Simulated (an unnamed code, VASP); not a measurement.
# Li2Pt in VASP and in the unnamed code

Contents of INCAR:

```
  PREC = Accurate
  ENCUT = 520
  EDIFF = 1E-8
  ISMEAR = -1
  SIGMA = 0.03
  LREAL = F
  LASPH = T
  NELM = 60
  ALGO = Normal
  ISIF = 2
  LWAVE = F
  LCHARG = F
  GGA = CA
  LEFG = T
  NBANDS = 15
```

Contents of KPOINTS:

```
Automatic mesh
0
Gamma
  9 9 12
```

Contents of POSCAR:

```
Li2Pt
1.0
    4.1719988854      0.0000000000      0.0000000000
   -2.0859994427      3.6130570194      0.0000000000
    0.0000000000      0.0000000000      2.6521002680
Li Pt
2 1
Direct
    0.3333333333      0.6666666667      0.5000000000
    0.6666666667      0.3333333333      0.5000000000
    0.0000000000      0.0000000000      0.0000000000
```

Input for the unnamed code:

```yaml
crystal:
  lattice:
    - [4.1719988854, 0.0, 0.0]
    - [-2.0859994427, 3.6130570194, 0.0]
    - [0.0, 0.0, 2.652100268]
  atoms:
    - { symbol: Li, position: [0.3333333333, 0.6666666667, 0.5] }
    - { symbol: Li, position: [0.6666666667, 0.3333333333, 0.5] }
    - { symbol: Pt, position: [0.0, 0.0, 0.0] }
kpoints:
  mp_grid: { grid: [9, 9, 12] }
scf:
  occupations: { method: fermi_dirac, width: 0.03 }
hamiltonian:
  xc: lda
  pseudopotentials: { kind: paw }
output:
  forces: true
  stress: true
  eigenvalues: true
  efg: { contact_densities: true }
```

Change from the starting cell: volume scaled by 0.99, PAW files.

Alike in both runs: task electric field gradients; functional LDA; k mesh 9 × 9 × 12; occupations fermi-dirac, width 0.03 eV; no spin polarisation.

|  | VASP | unnamed code |
| --- | --- | --- |
| version | VASP 6.6.1 | unnamed code |
| potentials or method | VASP PAW LDA potentials, release 64 (Li_sv, Pt) | PAW with the unnamed code's default frozen-core files, scalar-relativistic |
| plane-wave cutoff (eV) | 520 | 420 |
| valence electrons in the cell | 16 | 24 |

VASP gave:

```
Vzz of the field gradient on the site that differs most (V/Å²) : -318.1
```

Task: Estimate the unnamed code's values.

Result: Vzz of the field gradient on the site that differs most (V/Å²): -239.4.

The two sets of potentials don't hold the same shells in valence. The unnamed code warned: «gradients_without_spin_orbit».

 The runs have no spin-orbit coupling, so splittings on Pt are missing.

Cost of the runs:

- unnamed code: 4.7 s of wall time on 1 thread of an Arm Neoverse V1, started by `dft run input.yaml --threads 1 --pin off --max-ram 4096MiB --backend cpu --events-out ev --progress --plain --runs-dir out`.

Each time is that of a single run on a shared host, so it is rough. A time includes anything else that the run computed. The unnamed code was a development build.
